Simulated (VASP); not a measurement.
# TlCl (Fm-3m): band edges, masses and strain, part 7 of 8

Aim: the gap of TlCl, the masses at its band edges and their response to strain. The start is a computed cell from the Materials Project.

VASP 6.6.1, plane waves and PAW; the level of theory is named at each step.

So far, least gap on mesh and path (eV): step 3 (bands on a dense mesh, LDA) 2.14; step 5 (bands with spin-orbit coupling, LDA, spin-orbit coupling) 1.99; step 8 (bands on the mesh of the strain series, LDA) 2.14; step 10 (bands of the strained cell, strain hydrostatic -0.5 %, LDA) 2.09; step 12 (bands of the strained cell, strain hydrostatic 0.5 %, LDA) 2.19.

**13. Strained cell, atoms relaxed, strain along x -0.5 %**

Level of this step: LDA; plane waves and PAW (Tl_d, Cl) (VASP).

Contents of INCAR:

```
SYSTEM = TlCl
PREC = Accurate
ENCUT = 400
EDIFF = 1E-06
NELM = 100
ISMEAR = 0
SIGMA = 0.02
LREAL = .FALSE.
ALGO = Normal
GGA = CA
NBANDS = 16
LORBIT = 11
LWAVE = .FALSE.
LCHARG = .FALSE.
KPAR = 4
IBRION = 2
NSW = 30
ISIF = 2
EDIFFG = -0.003
```

Contents of POSCAR:

```
TlCl
1.0
    0.0000000000      3.2195510000      3.2195510000
    3.2034532450      0.0000000000      3.2195510000
    3.2034532450      3.2195510000      0.0000000000
Tl Cl
1 1
Direct
    0.0000000000      0.0000000000      0.0000000000
    0.5000000000      0.5000000000      0.5000000000
```

Contents of KPOINTS:

```
Automatic mesh
0
Gamma
8 8 8
0 0 0
```

PAW data sets: Tl_d and Cl (LDA family, release 64).

Command:

```
$ mpirun -np 4 vasp_std
```

The program printed:

```text
[... set-up lines as in an earlier step ...]
 entering main loop
       N       E                     dE             d eps       ncg     rms          rms(c)
DAV:   1     0.804766763979E+02    0.80477E+02   -0.86476E+03  2024   0.873E+02
DAV:   2    -0.392889129425E+01   -0.84406E+02   -0.82245E+02  2328   0.200E+02
DAV:   3    -0.722008370538E+01   -0.32912E+01   -0.32860E+01  2368   0.363E+01
DAV:   4    -0.724337320258E+01   -0.23289E-01   -0.23288E-01  2608   0.356E+00
[...]
DAV:  11    -0.689927715972E+01    0.22686E-04   -0.15520E-04  2304   0.564E-02    0.113E-02
DAV:  12    -0.689927735155E+01   -0.19183E-06   -0.10011E-05  2344   0.182E-02    0.982E-03
DAV:  13    -0.689927727598E+01    0.75570E-07   -0.15458E-06  2160   0.701E-03
   1 F= -.68992773E+01 E0= -.68992773E+01  d E =-.689928E+01
[...]
reached required accuracy - stopping structural energy minimisation
```

It took 11 s on 4 MPI ranks of Intel Xeon 6975P-C (Granite Rapids), shared host; peak memory 0.64 GiB.

Parts of OUTCAR (step 13):

```text
  Total       -0.9917969     -1.0492963     -1.0492963      0.0000000      0.0000000     -0.0000000
  in kB      -23.9273337    -25.3145221    -25.3145221      0.0000000      0.0000000     -0.0000000
  external PRESSURE =     -24.8521260 kB  Pullay stress =       0.0000000 kB

 POSITION                                       TOTAL-FORCE (eV/Angst)
 -----------------------------------------------------------------------------------
      0.00000      0.00000      0.00000         0.000000     -0.000000      0.000000
      3.20345      3.21955      3.21955         0.000000      0.000000     -0.000000
 -----------------------------------------------------------------------------------
    total drift:                                0.000000      0.000000      0.000000

  FREE ENERGIE OF THE ION-ELECTRON SYSTEM (eV)
  ---------------------------------------------------
  free  energy   TOTEN  =        -6.8992772760 eV

  energy  without entropy=       -6.8992772760  energy(sigma->0) =       -6.89927728

[... 1 part as in an earlier step ...]

[... 3 further parts left out ...]
[key lines of the parts left out:]
E-fermi :   1.5157
```

The run keeps the 16 symmetry operations of its start, so it cannot find a distortion of lower symmetry.

The forces vanish from the start, and no atom moves.

**14. Bands of the strained cell, strain along x -0.5 %**

INCAR: that of step 13 with these lines changed.

```diff
@@ -10,3 +10,3 @@
 GGA = CA
-NBANDS = 16
+NBANDS = 22
 LORBIT = 11
@@ -15,5 +15,2 @@
 KPAR = 4
-IBRION = 2
-NSW = 30
 ISIF = 2
-EDIFFG = -0.003
```

POSCAR is that of step 13.

KPOINTS is that of step 13.

Contents of KPOINTS_OPT:

```
Line mode
16
Line-mode
Reciprocal
  0.00000000   0.00000000   0.00000000 GAMMA
  0.50000000   0.00000000   0.50000000 X

  0.50000000   0.00000000   0.50000000 X
  0.75251888   0.25251888   0.50000000 Y

  0.75251888   0.25251888   0.50000000 Y
  0.75251888   0.37625944   0.37625944 S

  0.75251888   0.37625944   0.37625944 S
  0.00000000   0.00000000   0.00000000 GAMMA

  0.00000000   0.00000000   0.00000000 GAMMA
  0.00000000  -0.50000000  -0.50000000 Z

  0.00000000  -0.50000000  -0.50000000 Z
  0.24748112  -0.37625944  -0.37625944 S1

  0.24748112  -0.37625944  -0.37625944 S1
  0.50000000   0.00000000   0.00000000 N

  0.50000000   0.00000000   0.00000000 N
  0.50000000  -0.25000000   0.25000000 P

  0.50000000  -0.25000000   0.25000000 P
  0.24748112  -0.50000000  -0.25251888 Y1

  0.24748112  -0.50000000  -0.25251888 Y1
  0.00000000  -0.50000000  -0.50000000 Z

  0.50000000   0.00000000   0.50000000 X
  0.50000000  -0.25000000   0.25000000 P
```

Command:

```
$ mpirun -np 4 vasp_std
```

The program printed:

```text
[... set-up lines as in an earlier step ...]
 entering main loop
       N       E                     dE             d eps       ncg     rms          rms(c)
DAV:   1     0.871217310702E+02    0.87122E+02   -0.81310E+03  2692   0.631E+02
DAV:   2    -0.353411758161E+01   -0.90656E+02   -0.87364E+02  3132   0.175E+02
DAV:   3    -0.721438965176E+01   -0.36803E+01   -0.36637E+01  3234   0.299E+01
DAV:   4    -0.724331670022E+01   -0.28927E-01   -0.28924E-01  3022   0.314E+00
[...]
DAV:  10    -0.689927878810E+01    0.56360E-04   -0.53207E-04  3062   0.917E-02    0.139E-02
DAV:  11    -0.689927762417E+01    0.11639E-05   -0.42614E-05  3302   0.250E-02    0.257E-02
DAV:  12    -0.689927750959E+01    0.11458E-06   -0.29038E-06  3010   0.754E-03
   1 F= -.68992775E+01 E0= -.68992775E+01  d E =-.676504E-27
 Start KPOINTS_OPT (optional k-point list driver)
k-point batch [1-59\176]
       N       E                     dE             ncg
DAV:   1    -0.163289342381E+04   -0.28754E+05     2724
DAV:   2    -0.675783766304E+04   -0.51249E+04     3120
DAV:   3    -0.695218557073E+04   -0.19435E+03     3244
DAV:   4    -0.695372894619E+04   -0.15434E+01     2970
DAV:   5    -0.695375273859E+04   -0.23792E-01     3418
DAV:   6    -0.695375321916E+04   -0.48057E-03     3034
DAV:   7    -0.695375323142E+04   -0.12263E-04     3454
DAV:   8    -0.695375323170E+04   -0.28183E-06     2060
[...]
k-point batch [119-176\176]
       N       E                     dE             ncg
DAV:   1    -0.135265091961E+04   -0.34903E+05     2744
DAV:   2    -0.619514001751E+04   -0.48425E+04     3100
DAV:   3    -0.636755071253E+04   -0.17241E+03     3290
DAV:   4    -0.636887642959E+04   -0.13257E+01     2904
DAV:   5    -0.636889664938E+04   -0.20220E-01     3424
DAV:   6    -0.636889705024E+04   -0.40086E-03     3022
DAV:   7    -0.636889706043E+04   -0.10189E-04     3494
DAV:   8    -0.636889706067E+04   -0.24815E-06     2066
```

It took 30 s on 4 MPI ranks; peak memory 0.83 GiB.

Parts of OUTCAR (step 14):

```text
  Total       -0.9928192     -1.0503610     -1.0503610      0.0000000      0.0000000     -0.0000000
  in kB      -23.9519979    -25.3402074    -25.3402074      0.0000000      0.0000000     -0.0000000
  external PRESSURE =     -24.8774709 kB  Pullay stress =       0.0000000 kB

 POSITION                                       TOTAL-FORCE (eV/Angst)
 -----------------------------------------------------------------------------------
      0.00000      0.00000      0.00000         0.000000      0.000000     -0.000000
      3.20345      3.21955      3.21955         0.000000     -0.000000      0.000000
 -----------------------------------------------------------------------------------
    total drift:                                0.000000      0.000000      0.000000

  FREE ENERGIE OF THE ION-ELECTRON SYSTEM (eV)
  ---------------------------------------------------
  free  energy   TOTEN  =        -6.8992775096 eV

  energy  without entropy=       -6.8992775096  energy(sigma->0) =       -6.89927751

[... 1 part as in an earlier step ...]

[... 2 further parts left out ...]
[key lines of the parts left out:]
E-fermi :   1.5377
```

The run ends at a pressure of -2.49 GPa.

**15. Strained cell, atoms relaxed, strain along x 0.5 %**

INCAR: that of step 14 with these lines changed.

```diff
@@ -10,3 +10,3 @@
 GGA = CA
-NBANDS = 22
+NBANDS = 16
 LORBIT = 11
@@ -15,2 +15,5 @@
 KPAR = 4
+IBRION = 2
+NSW = 30
 ISIF = 2
+EDIFFG = -0.003
```

Contents of POSCAR:

```
TlCl
1.0
    0.0000000000      3.2195510000      3.2195510000
    3.2356487550      0.0000000000      3.2195510000
    3.2356487550      3.2195510000      0.0000000000
Tl Cl
1 1
Direct
    0.0000000000      0.0000000000      0.0000000000
    0.5000000000      0.5000000000      0.5000000000
```

KPOINTS is that of step 14.

Command:

```
$ mpirun -np 4 vasp_std
```

The program printed:

```text
[... set-up lines as in an earlier step ...]
 entering main loop
       N       E                     dE             d eps       ncg     rms          rms(c)
DAV:   1     0.823047129749E+02    0.82305E+02   -0.86477E+03  2024   0.870E+02
DAV:   2    -0.385379270043E+01   -0.86159E+02   -0.83571E+02  2392   0.203E+02
DAV:   3    -0.721697649557E+01   -0.33632E+01   -0.33583E+01  2296   0.367E+01
DAV:   4    -0.724070775315E+01   -0.23731E-01   -0.23729E-01  2632   0.365E+00
[...]
DAV:  10    -0.688896648236E+01   -0.11464E-03   -0.29406E-04  2336   0.891E-02    0.237E-02
DAV:  11    -0.688894666752E+01    0.19815E-04   -0.14221E-04  2320   0.535E-02    0.112E-02
DAV:  12    -0.688894682614E+01   -0.15862E-06   -0.92493E-06  2408   0.175E-02
   1 F= -.68889468E+01 E0= -.68889468E+01  d E =-.688895E+01
[...]
reached required accuracy - stopping structural energy minimisation
```

Wall time 10 s (4 MPI ranks); peak memory 0.65 GiB.

From OUTCAR (step 15):

```text
  Total       -1.1432414     -1.0913270     -1.0913270      0.0000000      0.0000000     -0.0000000
  in kB      -27.3065315    -26.0665461    -26.0665461      0.0000000      0.0000000     -0.0000000
  external PRESSURE =     -26.4798746 kB  Pullay stress =       0.0000000 kB

 POSITION                                       TOTAL-FORCE (eV/Angst)
 -----------------------------------------------------------------------------------
      0.00000      0.00000      0.00000         0.000000      0.000000     -0.000000
      3.23565      3.21955      3.21955         0.000000     -0.000000      0.000000
 -----------------------------------------------------------------------------------
    total drift:                                0.000000      0.000000      0.000000

  FREE ENERGIE OF THE ION-ELECTRON SYSTEM (eV)
  ---------------------------------------------------
  free  energy   TOTEN  =        -6.8889468261 eV

  energy  without entropy=       -6.8889468261  energy(sigma->0) =       -6.88894683

[... 2 parts as in an earlier step ...]

[... 2 further parts left out ...]
[key lines of the parts left out:]
E-fermi :   1.3991
```

The forces vanish from the start, and no atom moves.

**16. Bands of the strained cell, strain along x 0.5 %**

INCAR: that of step 15 with these lines changed.

```diff
@@ -10,3 +10,3 @@
 GGA = CA
-NBANDS = 16
+NBANDS = 22
 LORBIT = 11
@@ -15,5 +15,2 @@
 KPAR = 4
-IBRION = 2
-NSW = 30
 ISIF = 2
-EDIFFG = -0.003
```

POSCAR is that of step 15.

KPOINTS is that of step 15.

Contents of KPOINTS_OPT:

```
Line mode
16
Line-mode
Reciprocal
  0.00000000   0.00000000   0.00000000 GAMMA
 -0.50000000  -0.50000000   0.00000000 X

 -0.50000000  -0.50000000   0.00000000 X
 -0.74751863  -0.50000000  -0.24751863 Y

 -0.74751863  -0.50000000  -0.24751863 Y
 -0.74751863  -0.37375931  -0.37375931 S

 -0.74751863  -0.37375931  -0.37375931 S
  0.00000000   0.00000000   0.00000000 GAMMA

  0.00000000   0.00000000   0.00000000 GAMMA
  0.00000000   0.50000000   0.50000000 Z

  0.00000000   0.50000000   0.50000000 Z
 -0.25248137   0.37375931   0.37375931 S1

 -0.25248137   0.37375931   0.37375931 S1
 -0.50000000   0.00000000   0.00000000 N

 -0.50000000   0.00000000   0.00000000 N
 -0.50000000  -0.25000000   0.25000000 P

 -0.50000000  -0.25000000   0.25000000 P
 -0.25248137   0.24751863   0.50000000 Y1

 -0.25248137   0.24751863   0.50000000 Y1
  0.00000000   0.50000000   0.50000000 Z

 -0.50000000  -0.50000000   0.00000000 X
 -0.50000000  -0.25000000   0.25000000 P
```

Command:

```
$ mpirun -np 4 vasp_std
```

The program printed:

```text
[... set-up lines as in an earlier step ...]
 entering main loop
       N       E                     dE             d eps       ncg     rms          rms(c)
DAV:   1     0.853805536023E+02    0.85381E+02   -0.81822E+03  2756   0.627E+02
DAV:   2    -0.360248550686E+01   -0.88983E+02   -0.86116E+02  3100   0.173E+02
DAV:   3    -0.721260091573E+01   -0.36101E+01   -0.35956E+01  3212   0.295E+01
DAV:   4    -0.724066089525E+01   -0.28060E-01   -0.28057E-01  3028   0.308E+00
[...]
DAV:  10    -0.688894743563E+01    0.70626E-04   -0.60504E-04  3072   0.970E-02    0.142E-02
DAV:  11    -0.688894717229E+01    0.26334E-06   -0.39322E-05  3268   0.242E-02    0.268E-02
DAV:  12    -0.688894699079E+01    0.18150E-06   -0.27160E-06  3008   0.729E-03
   1 F= -.68889470E+01 E0= -.68889470E+01  d E =-.658189E-35
 Start KPOINTS_OPT (optional k-point list driver)
k-point batch [1-59\176]
       N       E                     dE             ncg
DAV:   1    -0.167806286605E+04   -0.28743E+05     2764
DAV:   2    -0.683973319247E+04   -0.51617E+04     3156
DAV:   3    -0.703315615194E+04   -0.19342E+03     3246
DAV:   4    -0.703469137149E+04   -0.15352E+01     2962
DAV:   5    -0.703471470273E+04   -0.23331E-01     3380
DAV:   6    -0.703471517258E+04   -0.46985E-03     3040
DAV:   7    -0.703471518450E+04   -0.11922E-04     3432
DAV:   8    -0.703471518477E+04   -0.27038E-06     2176
[...]
k-point batch [119-176\176]
       N       E                     dE             ncg
DAV:   1    -0.129796299473E+04   -0.34427E+05     2712
DAV:   2    -0.619094985749E+04   -0.48930E+04     3116
DAV:   3    -0.636560917000E+04   -0.17466E+03     3242
DAV:   4    -0.636696922947E+04   -0.13601E+01     2924
DAV:   5    -0.636698995163E+04   -0.20722E-01     3354
DAV:   6    -0.636699036673E+04   -0.41510E-03     3020
DAV:   7    -0.636699037690E+04   -0.10171E-04     3426
DAV:   8    -0.636699037714E+04   -0.24455E-06     2116
```

It took 31 s on 4 MPI ranks; peak memory 0.86 GiB; 2 min of CPU time.

From OUTCAR (step 16):

```text
  Total       -1.1429520     -1.0909779     -1.0909779      0.0000000      0.0000000     -0.0000000
  in kB      -27.2996186    -26.0582073    -26.0582073      0.0000000      0.0000000     -0.0000000
  external PRESSURE =     -26.4720110 kB  Pullay stress =       0.0000000 kB

 POSITION                                       TOTAL-FORCE (eV/Angst)
 -----------------------------------------------------------------------------------
      0.00000      0.00000      0.00000         0.000000      0.000000      0.000000
      3.23565      3.21955      3.21955         0.000000      0.000000      0.000000
 -----------------------------------------------------------------------------------
    total drift:                                0.000000      0.000000      0.000000

  FREE ENERGIE OF THE ION-ELECTRON SYSTEM (eV)
  ---------------------------------------------------
  free  energy   TOTEN  =        -6.8889469908 eV

  energy  without entropy=       -6.8889469908  energy(sigma->0) =       -6.88894699

[... 2 parts as in an earlier step ...]

[... 1 further part left out ...]
[key lines of the parts left out:]
E-fermi :   1.4560
```

The run ends at a pressure of -2.65 GPa.

**17. Deformation of the gap**

This step: gap under strain, LDA; plane waves and PAW (VASP 6.6.1).

The slopes are differences of the gaps above.

Derived from the runs above.

Linear strain along the axis, or along all three, without spin-orbit coupling; gaps are the least on mesh and path; a direction without two finished runs is left out; the two slopes differ by curvature, or where strain splits an edge or moves it to another point. Gap under strain:

| strain | gap at -0.5 % (eV) | gap unstrained (eV) | gap at +0.5 % (eV) | slope under compression (eV per unit strain) | slope under tension (eV per unit strain) |
| --- | --- | --- | --- | --- | --- |
| hydrostatic | 2.091 | 2.143 | 2.193 | 10.4 | 9.96 |
| along x | 2.126 | 2.143 | 2.16 | 3.48 | 3.3 |

**18. Orbitals for bands with HSE06**

This step: PBE; plane waves and PAW (Tl_d, Cl) (VASP 6.6.1).

The hybrid starts from PBE orbitals, which saves many expensive cycles.

Contents of INCAR:

```
SYSTEM = TlCl
PREC = Accurate
ENCUT = 400
EDIFF = 1E-05
NELM = 100
ISMEAR = 0
SIGMA = 0.02
LREAL = .FALSE.
ALGO = Normal
GGA = PE
NBANDS = 16
LORBIT = 11
LWAVE = .TRUE.
LCHARG = .FALSE.
KPAR = 4
```

Contents of POSCAR:

```
TlCl
1.0
    0.0000000000      3.2195510000      3.2195510000
    3.2195510000      0.0000000000      3.2195510000
    3.2195510000      3.2195510000      0.0000000000
Tl Cl
1 1
Direct
    0.0000000000      0.0000000000      0.0000000000
    0.5000000000      0.5000000000      0.5000000000
```

Contents of KPOINTS:

```
Automatic mesh
0
Gamma
4 4 4
0 0 0
```

Command:

```
$ mpirun -np 4 vasp_std
```

The program printed:

```text
[banner, memory and clock lines left out]
running    4 mpi-ranks, on    1 nodes
 distrk:  each k-point on    1 cores,    4 groups
 distr:  one band on    1 cores,    1 groups

 POSCAR found type information on POSCAR TlCl
 POSCAR found :  2 types and       2 ions
|                                                                             |
|               ----> ADVICE to this user running VASP <----                  |
|                                                                             |
|     You enforced a specific xc type in the INCAR file but a different       |
|     [... a line on the potential file left out ...]
|     I HOPE YOU KNOW WHAT YOU ARE DOING!                                     |
|                                                                             |

 LDA part: xc-table for (Slater+PW92), standard interpolation
 POSCAR, INCAR and KPOINTS ok, starting setup
 FFT: planning ... GRIDC
 FFT: planning ... GRID_SOFT
 FFT: planning ... GRID
 WAVECAR not read
 entering main loop
       N       E                     dE             d eps       ncg     rms          rms(c)
DAV:   1     0.817206730534E+02    0.81721E+02   -0.87240E+03   288   0.865E+02
DAV:   2    -0.354353770451E+01   -0.85264E+02   -0.83696E+02   320   0.210E+02
DAV:   3    -0.650039590359E+01   -0.29569E+01   -0.29522E+01   312   0.353E+01
DAV:   4    -0.651953136638E+01   -0.19135E-01   -0.19135E-01   360   0.337E+00
DAV:   5    -0.651983015612E+01   -0.29879E-03   -0.29879E-03   320   0.382E-01    0.390E+00
DAV:   6    -0.611504235484E+01    0.40479E+00   -0.84684E-01   288   0.416E+00    0.281E+00
DAV:   7    -0.609313174101E+01    0.21911E-01   -0.19191E-01   312   0.203E+00    0.155E+00
DAV:   8    -0.609735774533E+01   -0.42260E-02   -0.26856E-02   280   0.105E+00    0.237E-01
DAV:   9    -0.609722530096E+01    0.13244E-03   -0.11594E-02   320   0.471E-01    0.106E-01
DAV:  10    -0.609727898962E+01   -0.53689E-04   -0.35446E-03   320   0.275E-01    0.435E-02
DAV:  11    -0.609726071360E+01    0.18276E-04   -0.56770E-04   328   0.117E-01    0.116E-02
DAV:  12    -0.609726704954E+01   -0.63359E-05   -0.41926E-05   320   0.353E-02
   1 F= -.60972670E+01 E0= -.60972670E+01  d E =-.200581E-24
 writing wavefunctions
```

Wall time 3.4 s (4 MPI ranks); peak memory 0.61 GiB.

Parts of OUTCAR (step 18):

```text
   k-points           NKPTS =      8   k-points in BZ     NKDIM =      8   number of bands    NBANDS=     16

   NELECT =      20.0000    total number of electrons

 E-fermi :   1.7803

 k-point     1 :       0.0000    0.0000    0.0000
  band No.  band energies     occupation
    ...
      6      -8.1715      2.00000
      7      -2.3576      2.00000
      8      -0.1909      2.00000
      9      -0.1909      2.00000
     10      -0.1909      2.00000
     11       8.5524      0.00000
     12       8.5524      0.00000
     13       8.5524      0.00000
     14      10.5975      0.00000
     15      10.5975      0.00000
    ...

  Total        0.3058885      0.3058885      0.3058885     -0.0000000     -0.0000000     -0.0000000
  in kB        7.3427343      7.3427343      7.3427343     -0.0000000     -0.0000000     -0.0000000
  external PRESSURE =       7.3427343 kB  Pullay stress =       0.0000000 kB

  FREE ENERGIE OF THE ION-ELECTRON SYSTEM (eV)
  ---------------------------------------------------
  free  energy   TOTEN  =        -6.0972670495 eV

  energy  without entropy=       -6.0972670495  energy(sigma->0) =       -6.09726705

[... 7 parts as in an earlier step ...]

[... 10 further parts left out ...]
```

The PAW data sets were made with LDA, a small mismatch for this functional.

A gap read on the k-mesh alone can miss the band edges.

This step gave:

| Item | Value |
| --- | --- |
| bands | 16 |
| irreducible k-points | 8 |
| symmetry operations | 48 |
| free energy (TOTEN) | -6.097 eV |
| Fermi energy | 1.780 eV |
| pressure | 0.7343 GPa |
| gap on the k-mesh | 2.426 eV |
| least direct gap on the k-mesh | 2.426 eV |

At this level the gap is 2.43 eV on the k-mesh of the self-consistent run, which can miss the band edges.

[end of part 7 of 8]

[Lines on the potential files, build, host, timing and source positions are cut from VASP's logs without a mark.]

[Logs are printed without paths, hosts, clocks, repeated set-up lines and the standing remarks that a program may print on its own settings, such as how far it seeks lower states.]

[Hosts, paths, dates, database ids (printed as entryN), source tags and the programs' standing remarks are cut or masked in the printed files.]

[In band tables of VASP the shares of atoms and orbitals are scaled to a sum of 1 inside the atoms' spheres.]

[Gaps and slopes under strain along one axis are those of the sampled path and mesh points; where strain splits equal valleys, another of them can be the edge.]
